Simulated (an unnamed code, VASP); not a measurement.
# GeSe in two plane-wave programs

One calculation is typed for both programs; each brings its own data sets. How far apart do they land? Of the first pair: The structure shown is the start of the unnamed-code relaxation below; VASP solves that cell, so the two are compared at the walk's first step.

Main program and level: unnamed code; plane waves, with VASP 6.6.1 beside it; PBE with D3(BJ).

**1. The starting structure**

Symmetry: Pnma, No. 62, orthorhombic system. Conventional cell: a = 10.958 Å, b = 3.877 Å, c = 4.386 Å, α = 90.00°, β = 90.00°, γ = 90.00°. Ge has 3 Se at 2.58 to 2.59 Å nearest. Nearest to Se lie 3 Ge at 2.58 to 2.59 Å. Farther neighbours and most contacts between anions are not listed.

As a file:

```cif
data_structure
_symmetry_space_group_name_H-M 'P 1'
_symmetry_Int_Tables_number 1
_cell_length_a 10.9577
_cell_length_b 3.8767
_cell_length_c 4.3859
_cell_angle_alpha 90.000
_cell_angle_beta 90.000
_cell_angle_gamma 90.000
_cell_volume 186.31
loop_
_atom_site_label
_atom_site_type_symbol
_atom_site_fract_x
_atom_site_fract_y
_atom_site_fract_z
_atom_site_occupancy
Ge1 Ge 0.12316 0.75000 0.88587 1
Ge2 Ge 0.62316 0.75000 0.61413 1
Ge3 Ge 0.37684 0.25000 0.38587 1
Ge4 Ge 0.87684 0.25000 0.11413 1
Se5 Se 0.85462 0.75000 0.50202 1
Se6 Se 0.35462 0.75000 0.99798 1
Se7 Se 0.64538 0.25000 0.00202 1
Se8 Se 0.14538 0.25000 0.49798 1
```

**2. The unnamed code: relaxation, PBE with D3(BJ)**

The unnamed code runs on its PAW soft_1 files.

The two programs are compared at the cell with which this relaxation starts, whose forces are those of its first step.

The input, input.yaml:

```yaml
crystal:
  lattice:
    - [10.9577320957, 0.0, 0.0]
    - [0.0, 3.8767159465, 0.0]
    - [0.0, 0.0, 4.385931456]
  atoms:
    - { symbol: Ge, position: [0.123160321, 0.75, 0.885867692] }
    - { symbol: Ge, position: [0.623160321, 0.75, 0.614132308] }
    - { symbol: Ge, position: [0.376839679, 0.25, 0.385867692] }
    - { symbol: Ge, position: [0.876839679, 0.25, 0.114132308] }
    - { symbol: Se, position: [0.8546239583, 0.75, 0.5020211675] }
    - { symbol: Se, position: [0.3546239583, 0.75, -0.0020211675] }
    - { symbol: Se, position: [0.6453760417, 0.25, 1.0020211675] }
    - { symbol: Se, position: [0.1453760417, 0.25, 0.4979788325] }
kpoints:
  mp_grid: { grid: [4, 8, 8] }
hamiltonian:
  xc: pbe
  dispersion: d3bj
  pseudopotentials: { kind: paw, paw: { folder: soft_1 } }
scf:
  occupations: { method: gaussian, width: 0.02 }
output:
  forces: true
  stress: true
  eigenvalues: true
relax:
  adjacent_minimum: "off"
  f_tol: 0.001
  max_steps: 60
  cell: { stress_tol: 0.01, fix: [c, angles] }
```

Started as:

```
dft run input.yaml --threads 8 --pin off --max-ram 16384MiB --backend cpu --events-out ev --progress --plain --runs-dir out
```

Numbers of over 12 decimals in the logs are rounded to 6 here.

Output:

```text
Engine: dft, aarch64-unknown-linux-gnu
Pseudopotentials: kind: paw
Pseudopotential: Ge, paw, valence charge 14, recommended cutoff 420 eV (normal), soft_1/Ge.paw
Pseudopotential: Se, paw, valence charge 16, recommended cutoff 420 eV (normal), soft_1/Se.paw
Functional definition: PBE
  parameter kappa = 0.804
  parameter beta = 0.066725
  exchange = pbe_x(kappa = kappa, mu = beta*pi^2/3)
  correlation = pbe_c(beta = beta)
Crystal: 8 atoms, lattice volume = 186.314 Å³
Basis set: ecut = 420 eV, 3663 PW (Γ), exchange–correlation on 150×54×60 points (8 copies of the dense FFT grid, shifted against one another)
Bands: 72, of which v1, the nominal top of the filled ones, is band 60 counted from 1 (59 counted from 0)
Symmetry: 8 space group operations
Space group: Pnma (ITA 62), of the structure as read, at distance tolerance 5.7e-5 Å
k-points: 75 of 256
Non-local potential: Ge, projectors of the file, l = 0: 2, l = 1: 2, l = 2: 3, l = 3: 1
Non-local potential: Se, projectors of the file, l = 0: 2, l = 1: 2, l = 2: 3, l = 3: 1
PAW form: soft (Blöchl's): semilocal exchange-correlation on the pseudo side does not see the compensation charge
PAW one-centre angular grid: Ge, 590 points (default); XC on 64 Gauss nodes
PAW one-centre angular grid: Se, 590 points (default); XC on 64 Gauss nodes
Initial density: superposition of atomic densities (chi_scale 0.1, normalization cell, long waves kept (reshape's long-wave potential 0.02 eV rms))
Initial wavefunctions: pseudopotential atomic-orbital guess
Functional: x = pbe(κ = 0.804, μ = 0.219515), c = pbe(β = 0.066725)
SCF iter   1: F=—  HF=-39061.929673 eV  |F-HF|=—  |Δ(HF+E_count)|=         —  Δρ=3.64e-2  dr2=3.31e0  ethr=3.10e-3  ⟨swp⟩=6.1  Hψ=17528  notcnv=0
preconditioner: auto → Resta (q_TF=auto, 2.535 Å⁻¹)  ε∞=4.6  [insulator: Δε(μ)=0.352 eV  Ē_g=9.022 eV  σ=0.020 eV  W_gap=1.00  n_scr=56 (ndim 8)  ℏωp=17.2 eV  f_vac=0.000  D(μ)=0.00/eV (n_scr^D=0)  ε∞_Penn≈4.6]
SCF iter   2: F=—  HF=-39061.221192 eV  |F-HF|=—  |Δ(HF+E_count)|=   7.08e-1  Δρ=1.88e-2  dr2=9.14e-1  ethr=2.76e-3  ⟨swp⟩=2.0  Hψ=6691  notcnv=0  defer=434
SCF iter   3: F=—  HF=-39060.989423 eV  |F-HF|=—  |Δ(HF+E_count)|=   2.32e-1  Δρ=3.66e-3  dr2=3.34e-2  ethr=7.62e-4  ⟨swp⟩=3.6  Hψ=8571  notcnv=0  defer=434
SCF iter   4: F=—  HF=-39060.967156 eV  |F-HF|=—  |Δ(HF+E_count)|=   2.23e-2  Δρ=1.63e-3  dr2=4.98e-3  ethr=2.78e-5  ⟨swp⟩=3.0  Hψ=9134  notcnv=0  defer=434
SCF iter   5: F=—  HF=-39060.969287 eV  |F-HF|=—  |Δ(HF+E_count)|=   2.13e-3  Δρ=3.04e-4  dr2=2.28e-4  ethr=4.15e-6  ⟨swp⟩=3.0  Hψ=8432  notcnv=0  defer=434
SCF iter   6: F=—  HF=-39060.969394 eV  |F-HF|=—  |Δ(HF+E_count)|=   1.08e-4  Δρ=1.17e-4  dr2=2.43e-5  ethr=1.90e-7  ⟨swp⟩=2.0  Hψ=9466  notcnv=0  defer=434
SCF iter   7: F=—  HF=-39060.969367 eV  |F-HF|=—  |Δ(HF+E_count)|=   2.76e-5  Δρ=3.72e-5  dr2=2.82e-6  ethr=2.02e-8  ⟨swp⟩=2.0  Hψ=9896  notcnv=0  defer=434
SCF iter   8: F=—  HF=-39060.969369 eV  |F-HF|=—  |Δ(HF+E_count)|=   2.35e-6  Δρ=1.06e-5  dr2=1.80e-7  ethr=2.35e-9  ⟨swp⟩=2.0  Hψ=9466  notcnv=0  defer=434
SCF iter   9: F=-39060.969369 eV  HF=-39060.969369 eV  |F-HF|=6.72e-9  |Δ(HF+E_count)|=   2.99e-7  Δρ=1.77e-6  dr2=5.59e-9  ethr=8.33e-11  ⟨swp⟩=10.1  Hψ=21543  notcnv=0
[...]
SCF 9 converged in 7 iterations: F = -39060.974504 eV  dr2 = 2.87e-12
relax step   9: F+E_penalty+E_count = -39060.97450350 eV  Δ(F+E_penalty+E_count) = -1.871e-4 eV  max|allowed force component| = 6.203e-4 eV/Å  Δτ_max = 0.0000 Å  P = +0.100 GPa  Ω = 187.786 Å³  fix = [c, alpha, beta, gamma]  reactions: c +0.301 GPa  stress off target by 7.45e-4 GPa on what of the cell is left free  SCF on the basis re-selected at this cell (its energy is not comparable with the rows above)  (7 SCF iters)
basis re-selected at this cell: Δ(F+E_penalty+E_count) = -1.871e-4 eV, ΔP = -0.000 GPa vs the last step (what re-selecting the basis moved, of the pressure what is left beyond the Pulay correction that the steps carried, after the strain that the cell walked since its last selection, with what the two solves' SCF thresholds leave and, on support functions, any second-order correction that the steps lacked; it is no m [...]
dispersion: the relaxed geometry stands within reach of a switch of an atom's C6, across which e_disp changes (each atom's share, over what another start of this relaxation can change, by strains that relax.cell.fix and crystal.periodic leave, which move a neighbour at the mean distance by 0.05 Å at the most, and each atom moved with its periodic images by 0.025 Å at the most, and none along a coordinate that relax.constraints holds: site 0 (Ge), some 0.03 eV, crossed with nearer neighbours; site 1 (Ge), some 0.03 eV, crossed with nearer neighbours; site 2 (Ge), some 0.03 eV, crossed with nearer neighbours; [rest of the remark cut]
SCF converged after 7 iterations
Free energy (F): -39060.974504 eV
Harris-Foulkes:  -39060.974504 eV  (|F-HF|=7.28e-12)
Internal energy: -39060.974504 eV  (E = F + TS)
E sigma→0 (E₀):  -39060.974504 eV
Fermi energy:    8.456139 eV
--- Per-component energies (eV) ---
  E_band       = -2138.453865
  E_kinetic    = 805.265332
  E_local      = -18939.491423  (includes V_loc(G=0)·N_el)
  E_nonlocal   = -566.602058
  E_hartree    = 9528.778019
  E_xc         = -627.942652
  E_vxc        = -621.673133  (∫ρ·V_xc dr)
  E_paw        = -16548.282329  (= ΣΔE_a)
  E_vpaw       = -1873.507329  (= ΣTr[D̂ρ^β])
  E_aug_tail   = -0.001462  (compensation charges beyond the density's cutoff)
  E_ewald      = -12709.832023
  E_disp       = -2.865908  (pairwise vdW)
  E_smearing   = -0.000000  (= −TS)
  E_closure    = 0.000000  (closes the sum)
  Σ components = -39060.974504   (vs F -39060.974504, Δ=0.00e0)
--- Forces (eV/Å), atoms counted from 1 ---
  atom   1  Ge     0.00042741     0.00000000     0.00002895
  atom   2  Ge     0.00042741    -0.00000000    -0.00002895
  atom   3  Ge    -0.00042741     0.00000000     0.00002895
  atom   4  Ge    -0.00042741    -0.00000000    -0.00002895
  atom   5  Se    -0.00062035     0.00000000    -0.00007698
  atom   6  Se    -0.00062035    -0.00000000     0.00007698
  atom   7  Se     0.00062035     0.00000000    -0.00007698
  atom   8  Se     0.00062035    -0.00000000     0.00007698
  max |Σ_I F_I| component: 3.25e-19 eV/Å
--- Stress (GPa, compression-positive) ---
       -0.000745       0.000000       0.000000
        0.000000      -0.000535      -0.000000
        0.000000      -0.000000       0.300933
  P = ⅓ Tr σ = 0.0999 GPa (0.999 kbar)
--- Band table (eV; the first three rows and the last of 75) ---
  k-point 0: bands = [... 56 lower, 6.6669, 6.9809, 7.3062, 7.8660, 8.8043, 10.7813, 10.7871, 10.8313, ... 8 higher]
  k-point 1: bands = [... 56 lower, 6.6757, 7.0773, 7.2413, 7.8394, 8.8139, 10.4016, 10.8021, 10.9061, ... 8 higher]
  k-point 2: bands = [... 56 lower, 6.6596, 7.0722, 7.6480, 7.8233, 9.0665, 9.5869, 10.1590, 10.5428, ... 8 higher]
  k-point 74: bands = [... 56 lower, 6.6045, 6.6045, 6.6045, 6.6045, 10.6894, 10.6894, 10.6894, 10.6894, ... 8 higher]
--- Relaxed structure (8 steps of the walk, 7 accepted, 1 SCFs on fresh bases) ---
  F+E_penalty+E_count = -39060.97450350 eV   max|allowed force component| = 6.203e-4 eV/Å   (the final SCF, on the basis selected at the relaxed cell)
  cell:  # Å, volume = 187.7862 Å³
    - [10.982466, 0.0, 0.0]
    - [0.0, 3.898541, 0.0]
    - [0.0, 0.0, 4.385931456]
  atoms:
    - { symbol: Ge, position: [0.123878, 0.750000, 0.888491] }
    - { symbol: Ge, position: [0.623878, 0.750000, 0.611509] }
    - { symbol: Ge, position: [0.376122, 0.250000, 0.388491] }
    - { symbol: Ge, position: [0.876122, 0.250000, 0.111509] }
    - { symbol: Se, position: [0.854959, 0.750000, 0.502633] }
    - { symbol: Se, position: [0.354959, 0.750000, -0.00263335] }
    - { symbol: Se, position: [0.645041, 0.250000, 1.002633] }
    - { symbol: Se, position: [0.145041, 0.250000, 0.497367] }
```

It took 2.6 min on 8 threads of Arm Neoverse N1, shared host; peak memory 1.4 GiB.

In the SCF lines HF is the Harris–Foulkes energy and dr2 the Hartree energy of the density residual, in eV; the loop may stop once dr2 is under the threshold and the program's other checks hold. Hψ counts applications of the Hamiltonian.

**3. VASP: single point, PBE with D3(BJ), start cell, pair 1**

The same cell, functional, mesh and smearing now go to VASP, with its own data sets.

Lines of VASP's logs that name or quote its potential files are left out.

The input, INCAR:

```
SYSTEM = GeSe
PREC = Accurate
ENCUT = 410
EDIFF = 1E-06
NELM = 120
ISMEAR = 0
SIGMA = 0.02
LREAL = .FALSE.
ALGO = Normal
GGA = PE
IVDW = 12
NBANDS = 49
LORBIT = 11
LWAVE = .FALSE.
LCHARG = .FALSE.
ISIF = 2
LASPH = .TRUE.
GGA_COMPAT = .FALSE.
EFERMI = MIDGAP
KPAR = 2
```

The input, POSCAR:

```
GeSe
1.0
   10.9577320000      0.0000000000      0.0000000000
    0.0000000000      3.8767160000      0.0000000000
    0.0000000000      0.0000000000      4.3859310000
Ge Se
4 4
Direct
    0.1231603401      0.7500000000      0.8858677895
    0.6231603401      0.7500000000      0.6141323245
    0.3768396599      0.2500000000      0.3858676755
    0.8768396599      0.2500000000      0.1141322105
    0.8546239313      0.7500000000      0.5020211216
    0.3546239313      0.7500000000      0.9979787644
    0.6453760687      0.2500000000      0.0020212356
    0.1453760687      0.2500000000      0.4979788784
```

The input, KPOINTS:

```
Automatic mesh
0
Gamma
4 8 8
0 0 0
```

Potentials, in the order of the species: Ge_d and Se (PBE family, release 64).

Started as:

```
mpirun -np 2 vasp_std
```

Output:

```text
[banner, memory and clock lines left out]
running    2 mpi-ranks, on    1 nodes
 distrk:  each k-point on    1 cores,    2 groups
 distr:  one band on    1 cores,    1 groups

 POSCAR found type information on POSCAR GeSe
 POSCAR found :  2 types and       8 ions
 LDA part: xc-table for (Slater+PW92), standard interpolation
 POSCAR, INCAR and KPOINTS ok, starting setup
 FFT: planning ... GRIDC
 FFT: planning ... GRID_SOFT
 FFT: planning ... GRID
 WAVECAR not read
 entering main loop
       N       E                     dE             d eps       ncg     rms          rms(c)
DAV:   1     0.825853367514E+03    0.82585E+03   -0.32226E+04  9356   0.307E+03
DAV:   2     0.126455251579E+03   -0.69940E+03   -0.67024E+03  7350   0.853E+02
DAV:   3    -0.226998093026E+02   -0.14916E+03   -0.14306E+03  8600   0.209E+02
DAV:   4    -0.338448817207E+02   -0.11145E+02   -0.10978E+02  8742   0.641E+01
DAV:   5    -0.341887005063E+02   -0.34382E+00   -0.34274E+00  8592   0.116E+01    0.668E+00
DAV:   6    -0.338456869097E+02    0.34301E+00   -0.66211E-01 10193   0.440E+00    0.416E+00
DAV:   7    -0.338369702150E+02    0.87167E-02   -0.28871E-01  9372   0.195E+00    0.112E+00
DAV:   8    -0.338344785460E+02    0.24917E-02   -0.30196E-02  9837   0.132E+00    0.216E-01
DAV:   9    -0.338348855642E+02   -0.40702E-03   -0.41016E-03  8865   0.476E-01    0.783E-02
DAV:  10    -0.338349451846E+02   -0.59620E-04   -0.35255E-04  8435   0.931E-02    0.331E-02
DAV:  11    -0.338349769225E+02   -0.31738E-04   -0.58100E-05  9856   0.556E-02    0.116E-02
DAV:  12    -0.338349728105E+02    0.41119E-05   -0.11549E-05  7847   0.192E-02    0.322E-03
DAV:  13    -0.338349731384E+02   -0.32787E-06   -0.23204E-06  6147   0.822E-03
   1 F= -.36706853E+02 E0= -.36706853E+02  d E =-.858670-130
```

[end of part 1 of 2]

[Lines on the potential files, build, host, timing and source positions are cut from VASP's logs without a mark.]

[Logs are printed without paths, hosts, clocks, repeated set-up lines and the standing remarks that a program may print on its own settings, such as how far it seeks lower states.]

[Hosts, paths, dates, database ids (printed as entryN), source tags and the programs' standing remarks are cut or masked in the printed files.]

[VASP runs that did not converge can be left out without a line of their own.]
